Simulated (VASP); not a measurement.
# CsAuBr3 (Pm-3m) in VASP: notebook

Runs on CsAuBr3. Level: r2SCAN. Tasks: single point.

All numbers are computed with VASP 6.6.1; they aren't measurements. Logs are shortened: lines on timing, memory, paths and dates and some standing lists are left out, and cuts for length are marked.

**1. The cell of the first run**

It takes space group Pm-3m (No. 221, cubic). Conventional cell: a = 5.473 Å, b = 5.473 Å, c = 5.473 Å, α = 90.00°, β = 90.00°, γ = 90.00°. Within 5.1 Å of Cs (site symmetry m-3m) lie 12 Br at 3.87 Å and 8 Au at 4.74 Å. Within 3.6 Å of Au (site symmetry m-3m) lie 6 Br at 2.74 Å. Br (site symmetry 4/mmm) has 2 Au at 2.74 Å within 3.6 Å.

**2. Single point, r2SCAN**

File POSCAR:

```
CsAuBr3
1.0
    5.4725400000      0.0000000000      0.0000000000
    0.0000000000      5.4725400000      0.0000000000
    0.0000000000      0.0000000000      5.4725400000
Cs Au Br
1 1 3
Direct
    0.5000000000      0.5000000000      0.5000000000
    0.0000000000      0.0000000000      0.0000000000
    0.0000000000      0.0000000000      0.5000000000
    0.5000000000      0.0000000000      0.0000000000
    0.0000000000      0.5000000000      0.0000000000
```

File INCAR.step1:

```
SYSTEM = CsAuBr3
PREC     = Accurate       ! precision mode
ENCUT    = 520            ! plane-wave cutoff, eV
ISMEAR   = 1              ! smearing method
SIGMA    = 0.15           ! smearing width, eV
LREAL    = .False.        ! projectors in reciprocal space
LASPH    = .True.         ! aspherical terms in the spheres
NELM     = 100            ! most SCF steps
NBANDS   = 28             ! bands
GGA      = PE             ! functional
ALGO     = Normal         ! electronic algorithm
EDIFF    = 1E-4           ! SCF threshold, eV
LWAVE    = .True.         ! write WAVECAR
LCHARG   = .False.        ! write CHGCAR
```

File INCAR.step2:

```
SYSTEM = CsAuBr3
PREC     = Accurate       ! precision mode
ENCUT    = 520            ! plane-wave cutoff, eV
EDIFF    = 1E-6           ! SCF threshold, eV
ISMEAR   = 1              ! smearing method
SIGMA    = 0.15           ! smearing width, eV
LREAL    = .False.        ! projectors in reciprocal space
LASPH    = .True.         ! aspherical terms in the spheres
NELM     = 100            ! most SCF steps
ALGO     = Normal         ! electronic algorithm
ISIF     = 2              ! what is computed and relaxed
LWAVE    = .False.        ! write WAVECAR
LCHARG   = .False.        ! write CHGCAR
METAGGA  = R2SCAN         ! meta-GGA
LMIXTAU  = .True.       
NBANDS   = 28             ! bands
ISTART   = 1
```

File KPOINTS:

```
Automatic mesh
0
Gamma
  4 4 4
  0 0 0
```

Potentials or basis: VASP PAW PBE potentials, release 64 (Cs_sv, Au, Br).

Command:

```console
> cat potpaw_PBE.64/Cs_sv/POTCAR potpaw_PBE.64/Au/POTCAR potpaw_PBE.64/Br/POTCAR > POTCAR
> cp INCAR.step1 INCAR
> mpirun -np 1 vasp_std > vasp.out
> cp INCAR.step2 INCAR
> mpirun -np 1 vasp_std > vasp.out
```

OUTCAR:

```text
SYSTEM = CsAuBr3
   PREC = Accurate
   ENCUT = 520
   EDIFF = 1E-6
   ISMEAR = 1
   LREAL = .False.
   LASPH = .True.
   NELM = 100
   ISIF = 2
   METAGGA = R2SCAN
   ISTART = 1

 ion  position               nearest neighbor table
   1  0.500  0.500  0.500-
   2  0.000  0.000  0.000-   3 2.74   4 2.74   5 2.74   3 2.74   5 2.74   4 2.74
   3  0.000  0.000  0.500-   2 2.74   2 2.74
   4  0.500  0.000  0.000-   2 2.74   2 2.74
   5  0.000  0.500  0.000-   2 2.74   2 2.74

  LATTYP: Found a simple cubic cell.
 ALAT       =     5.4725400000

  Lattice vectors:

 A1 = (   5.4725400000,   0.0000000000,   0.0000000000)
 A2 = (   0.0000000000,   5.4725400000,   0.0000000000)
 A3 = (   0.0000000000,   0.0000000000,   5.4725400000)

Analysis of symmetry for initial positions (statically):
=====================================================================
 Subroutine PRICEL returns:
 Original cell was already a primitive cell.

 Routine SETGRP: Setting up the symmetry group for a
 simple cubic supercell.

 Subroutine GETGRP returns: Found 48 space group operations
 (whereof 48 operations were pure point group operations)
 out of a pool of 48 trial point group operations.

The static configuration has the point symmetry O_h .

Analysis of symmetry for dynamics (positions and initial velocities):
=====================================================================
 Subroutine PRICEL returns:
 Original cell was already a primitive cell.

 Routine SETGRP: Setting up the symmetry group for a
 simple cubic supercell.

 Subroutine GETGRP returns: Found 48 space group operations
 (whereof 48 operations were pure point group operations)
 out of a pool of 48 trial point group operations.

The dynamic configuration has the point symmetry O_h .

 Subroutine INISYM returns: Found 48 space group operations
 (whereof 48 operations are pure point group operations),
 and found     1 'primitive' translations

----------------------------------------------------------------------------------------

                                     Primitive cell

  volume of cell :     163.8954

  direct lattice vectors                    reciprocal lattice vectors
     5.472540000  0.000000000  0.000000000     0.182730505  0.000000000  0.000000000
     0.000000000  5.472540000  0.000000000     0.000000000  0.182730505  0.000000000
     0.000000000  0.000000000  5.472540000     0.000000000  0.000000000  0.182730505
[... 75 lines left out ...]
   EDIFF  = 0.1E-05   stopping-criterion for ELM
   LREAL  =      F    real-space projection
   EDIFFG = 0.1E-04   stopping-criterion for IOM
   NSW    =      0    number of steps for IOM
   IBRION =     -1    ionic relax: 0-MD 1-quasi-New 2-CG
   NFREE  =      0    steps in history (QN), initial steepest desc. (CG)
   ISIF   =      2    stress and relaxation
   ISYM   =      2    0-nonsym 1-usesym 2-fastsym
   POTIM  = 0.5000    time-step for ionic-motion
   TEBEG  =    0.0;   TEEND  =   0.0 temperature during run
   PSTRESS=    0.0 pullay stress
   NELECT =      41.0000    total number of electrons
   NUPDOWN=      -1.0000    fix difference up-down
   EMIN   =  10.00;   EMAX   =-10.00  energy-range for DOS
   EFERMI =   0.00;   METHOD = LEGACY
   ISMEAR =     1;   SIGMA  =   0.15  broadening in eV -4-tet -1-fermi 0-gaus
   EFERMI_NEDOS =   21; number of points for ismear=-14 and -15
   IALGO  =     38    algorithm
   IMIX   =      4    mixing-type and parameters
     AMIX     =   0.40;   BMIX     =  1.00
     AMIX_MAG =   1.60;   BMIX_MAG =  1.00
  volume/ion in A,a.u.               =      32.78       221.20
  Fermi-wavevector in a.u.,A,eV,Ry     =   1.031527  1.949303 14.477245  1.064047
  Thomas-Fermi vector in A             =   2.165679
   LORBIT       =      0    0 simple, 1 ext, 2 COOP (PROOUT), +10 PAW based schemes
   METAGGA = R2SCAN    functional components
   LHFCALC =     F    Hartree Fock is set to
   AEXX    =    0.0000 exact exchange contribution
   IVDW    =     0    specifies the selected vdW correction
   LEPSILON=     F    determine dielectric tensor
   LRPA    =     F    only Hartree local field effects (RPA)
 non-spin polarized calculation
 Methfessel and Paxton  Order N= 1 SIGMA  =   0.15
  energy-cutoff  :      520.00
  volume of cell :      163.90
 maximum number of plane-waves:      4468
 NGX is ok and might be reduce to    42
   NGX = 21   NGY = 21   NGZ = 21

 number of electron      41.0000003 magnetization

 Free energy of the ion-electron system (eV)
  ---------------------------------------------------
  ext. energy  EPLUGINS =         0.00000000
  ---------------------------------------------------
  free energy    TOTEN  =      -120.21498545 eV

  energy without entropy =     -120.21261704  energy(sigma->0) =     -120.21419598

 E-fermi :   0.9641     XC(G=0):  -8.9544

 val. band max:        0.6556543739   @ k =   0.5000   0.5000   0.2500
 cond. band min:       1.0067235293   @ k =   0.5000   0.2500   0.0000
 fundamental gap:      0.3510691553
 Fermi energy:         0.9641481374

 k-point     1 :       0.0000    0.0000    0.0000
  band No.  band energies     occupation
      1     -19.9165      2.00000
      2     -14.0871      2.00000
      3     -13.5362      2.00000
      4     -13.5362      2.00000
      5      -6.4156      2.00000
      6      -6.4156      2.00000
[... 299 lines left out ...]
     27       8.8560      0.00000
     28       8.8560      0.00000

------------------------ aborting loop because EDIFF is reached ----------------------------------------

  FORCE on cell =-STRESS in cart. coord.  units (eV):
  Direction    XX          YY          ZZ          XY          YZ          ZX
  --------------------------------------------------------------------------------------
  -------------------------------------------------------------------------------------
  Total       -1.0261379     -1.0261379     -1.0261379     -0.0000000     -0.0000000      0.0000000
  in kB      -10.0311216    -10.0311216    -10.0311216     -0.0000000     -0.0000000      0.0000000
  external PRESSURE =     -10.0311216 kB  Pullay stress =       0.0000000 kB

 VOLUME and BASIS-vectors are now :
 -----------------------------------------------------------------------------
  energy-cutoff  :      520.00
  volume of cell :      163.90
      direct lattice vectors                 reciprocal lattice vectors
     5.472540000  0.000000000  0.000000000     0.182730505  0.000000000  0.000000000
     0.000000000  5.472540000  0.000000000     0.000000000  0.182730505  0.000000000
     0.000000000  0.000000000  5.472540000     0.000000000  0.000000000  0.182730505

 POSITION                                       TOTAL-FORCE (eV/Angst)
 -----------------------------------------------------------------------------------
      2.73627      2.73627      2.73627         0.000000      0.000000      0.000000
      0.00000      0.00000      0.00000         0.000000      0.000000      0.000000
      0.00000      0.00000      2.73627         0.000000      0.000000      0.000000
      2.73627      0.00000      0.00000         0.000000      0.000000      0.000000
      0.00000      2.73627      0.00000         0.000000      0.000000      0.000000
 -----------------------------------------------------------------------------------
    total drift:                                0.000000      0.000000     -0.000000

  FREE ENERGIE OF THE ION-ELECTRON SYSTEM (eV)
  ---------------------------------------------------
  free  energy   TOTEN  =      -120.2149854484 eV

  energy  without entropy=     -120.2126170379  energy(sigma->0) =     -120.21419598
```

OUTCAR.step1:

```text
SYSTEM = CsAuBr3
   PREC = Accurate
   ENCUT = 520
   ISMEAR = 1
   LREAL = .False.
   LASPH = .True.
   NELM = 100
[... 525 lines left out ...]
      0.00000      0.00000      2.73627         0.000000      0.000000      0.000000
      2.73627      0.00000      0.00000         0.000000      0.000000      0.000000
      0.00000      2.73627      0.00000         0.000000      0.000000      0.000000
 -----------------------------------------------------------------------------------
    total drift:                                0.000000      0.000000     -0.000000

  FREE ENERGIE OF THE ION-ELECTRON SYSTEM (eV)
  ---------------------------------------------------
  free  energy   TOTEN  =       -13.1420215105 eV

  energy  without entropy=      -13.1421040751  energy(sigma->0) =      -13.14204903
```

It took 86 s on 1 thread of AMD EPYC 9R45 (Zen 5), shared host; peak memory 0.28 GiB.

Results:

* Free energy: -120.2150 eV
* Pressure: -1.0 GPa
* Band gap on the k mesh: zero (an odd number of electrons rules out a gap without spin polarisation)

Caveat: the PAW data sets were made with another functional, which shifts forces and pressure a little; spin-orbit coupling is left out, which moves the levels of the heavy elements; an odd number of electrons without spin polarisation forces a metal; a magnetic or distorted state may lie lower.

**3. Single point, r2SCAN**

This run uses another cell than the first one, of 33.60 Å³/atom.

Edit POSCAR of step 2 so:

```diff
@@ -2,5 +2,5 @@
 1.0
-    5.4725400000      0.0000000000      0.0000000000
-    0.0000000000      5.4725400000      0.0000000000
-    0.0000000000      0.0000000000      5.4725400000
+    5.5177696544      0.0000000000      0.0000000000
+    0.0000000000      5.5177696544      0.0000000000
+    0.0000000000      0.0000000000      5.5177696544
 Cs Au Br
```

File INCAR.step1:

```
ALGO = Normal
EDIFF = 1E-4
ENCUT = 520
GGA = PE
ISMEAR = 1
LASPH = True
LCHARG = False
LREAL = False
LWAVE = True
NBANDS = 28
NELM = 60
PREC = Accurate
SIGMA = 0.15
```

File INCAR.step2:

```
ALGO = Normal
EDIFF = 1E-7
ENCUT = 520
ISIF = 2
ISMEAR = 1
ISTART = 1
LASPH = True
LCHARG = True
LELF = True
LMIXTAU = True
LREAL = False
LVHAR = True
LWAVE = False
METAGGA = R2SCAN
NBANDS = 28
NELM = 60
PREC = Accurate
SIGMA = 0.15
```

File KPOINTS:

```
k-points
0
Gamma
  4 4 4
```

Potentials or basis: VASP PAW PBE potentials, release 64 (Cs_sv, Au, Br).

Command:

```console
> cat potpaw_PBE.64/Cs_sv/POTCAR potpaw_PBE.64/Au/POTCAR potpaw_PBE.64/Br/POTCAR > POTCAR
> cp INCAR.step1 INCAR
> mpirun -np 1 vasp_std > vasp.out
> cp INCAR.step2 INCAR
> mpirun -np 1 vasp_std > vasp.out
```

Run time: 88 s. Hardware: 1 thread of AMD EPYC 9R45 (Zen 5), shared host; peak memory 0.28 GiB.

The run converged. Its results:

- Free energy: -120.1806 eV
- Pressure: -1.7 GPa
- Band gap on the k mesh: zero (an odd number of electrons rules out a gap without spin polarisation)

Levels at points of the mesh, in eV from the Fermi level:
| k point | band 16 | band 17 | band 18 | band 19 | band 20 | band 21 | band 22 | band 23 | band 24 | band 25 |
| --- | --- | --- | --- | --- | --- | --- | --- | --- | --- | --- |
| (0.00, 0.00, 0.00) | -1.62 | -1.62 | -1.62 | -1.30 | -1.30 | -1.30 | 0.26 | 4.91 | 5.35 | 5.35 |
| (0.50, 0.00, 0.00) | -1.82 | -1.71 | -1.52 | -1.52 | -1.26 | -1.26 | 3.68 | 6.37 | 6.70 | 7.01 |
| (0.50, 0.50, 0.00) | -1.85 | -1.69 | -1.36 | -1.36 | -0.98 | 1.09 | 5.22 | 6.85 | 6.85 | 7.05 |
| (0.50, 0.50, 0.50) | -1.48 | -0.96 | -0.96 | -0.96 | 1.10 | 1.10 | 5.42 | 5.42 | 5.42 | 6.40 |

Caveat: the PAW data sets were made with another functional, which shifts forces and pressure a little; spin-orbit coupling is left out, which moves the levels of the heavy elements; an odd number of electrons without spin polarisation forces a metal; a magnetic or distorted state may lie lower.

**4. Single point, r2SCAN**

This run uses another cell than the first one, of 34.42 Å³/atom.

Edit POSCAR of step 3 so:

```diff
@@ -2,5 +2,5 @@
 1.0
-    5.5177696544      0.0000000000      0.0000000000
-    0.0000000000      5.5177696544      0.0000000000
-    0.0000000000      0.0000000000      5.5177696544
+    5.5622697185      0.0000000000      0.0000000000
+    0.0000000000      5.5622697185      0.0000000000
+    0.0000000000      0.0000000000      5.5622697185
 Cs Au Br
```

File INCAR.step1:

```
  PREC = Accurate
  ENCUT = 520
  ISMEAR = 1
  SIGMA = 0.15
  LREAL = False
  LASPH = True
  NELM = 100
  NBANDS = 28
  GGA = PE
  ALGO = Normal
  EDIFF = 1E-4
  LWAVE = True
  LCHARG = False
```

File INCAR.step2:

```
  PREC = Accurate
  ENCUT = 520
  EDIFF = 1E-7
  ISMEAR = 1
  SIGMA = 0.15
  LREAL = False
  LASPH = True
  NELM = 100
  ALGO = Normal
  ISIF = 2
  LWAVE = False
  LCHARG = True
  METAGGA = R2SCAN
  LMIXTAU = True
  LELF = True
  LVHAR = True
  NBANDS = 28
  ISTART = 1
```

File KPOINTS:

```
Automatic mesh
0
Gamma
  4 4 4
```

Command:

```console
> cat potpaw_PBE.64/Cs_sv/POTCAR potpaw_PBE.64/Au/POTCAR potpaw_PBE.64/Br/POTCAR > POTCAR
> cp INCAR.step1 INCAR
> mpirun -np 1 vasp_std > vasp.out
> cp INCAR.step2 INCAR
> mpirun -np 1 vasp_std > vasp.out
```

Run time: 88 s. Hardware: 1 thread of AMD EPYC 9R45 (Zen 5), shared host; peak memory 0.28 GiB.

It converged, with:

| Property | Result |
| --- | --- |
| Free energy | -120.1298 eV |
| Pressure | -2.3 GPa |
| Band gap on the k mesh | zero (an odd number of electrons rules out a gap without spin polarisation) |

Levels at points of the mesh, in eV from the Fermi level:
```
           k point  band 16  band 17  band 18  band 19  band 20  band 21  band 22  band 23  band 24  band 25
(0.00, 0.00, 0.00)    -1.53    -1.53    -1.53    -1.23    -1.23    -1.23     0.27     4.93     5.43     5.43
(0.50, 0.00, 0.00)    -1.72    -1.67    -1.44    -1.44    -1.20    -1.20     3.59     6.38     6.74     7.02
(0.50, 0.50, 0.00)    -1.76    -1.63    -1.30    -1.30    -0.92     1.05     5.09     6.85     6.85     7.06
(0.50, 0.50, 0.50)    -1.43    -0.90    -0.90    -0.90     1.05     1.05     5.46     5.46     5.46     6.44
```

Caveat: the PAW data sets were made with another functional, which shifts forces and pressure a little; spin-orbit coupling is left out, which moves the levels of the heavy elements; an odd number of electrons without spin polarisation forces a metal; a magnetic or distorted state may lie lower.

**5. Overview**

| cell | gap on the mesh (eV) | pressure (GPa) |
| --- | --- | --- |
| a = 5.473 Å, 5 atoms | none | -1.0 |
| a = 5.518 Å, 5 atoms | none | -1.7 |
| a = 5.562 Å, 5 atoms | none | -2.3 |

Alike in all rows: task single point; level r2SCAN; potentials or basis VASP PAW PBE potentials, release 64 (Cs_sv, Au, Br); no spin polarisation; k mesh 4 × 4 × 4; cutoff (eV) 520; smearing methfessel-paxton 0.15 eV.

Caveats: the PAW data sets were made with another functional, which shifts forces and pressure a little; spin-orbit coupling is left out, which moves the levels of the heavy elements; an odd number of electrons without spin polarisation forces a metal; a magnetic or distorted state may lie lower.

Total energies depend on the potentials used, so only differences within one code and one set of settings carry meaning.

The gap in the log of VASP goes by the Fermi energy; the results here count the filled bands.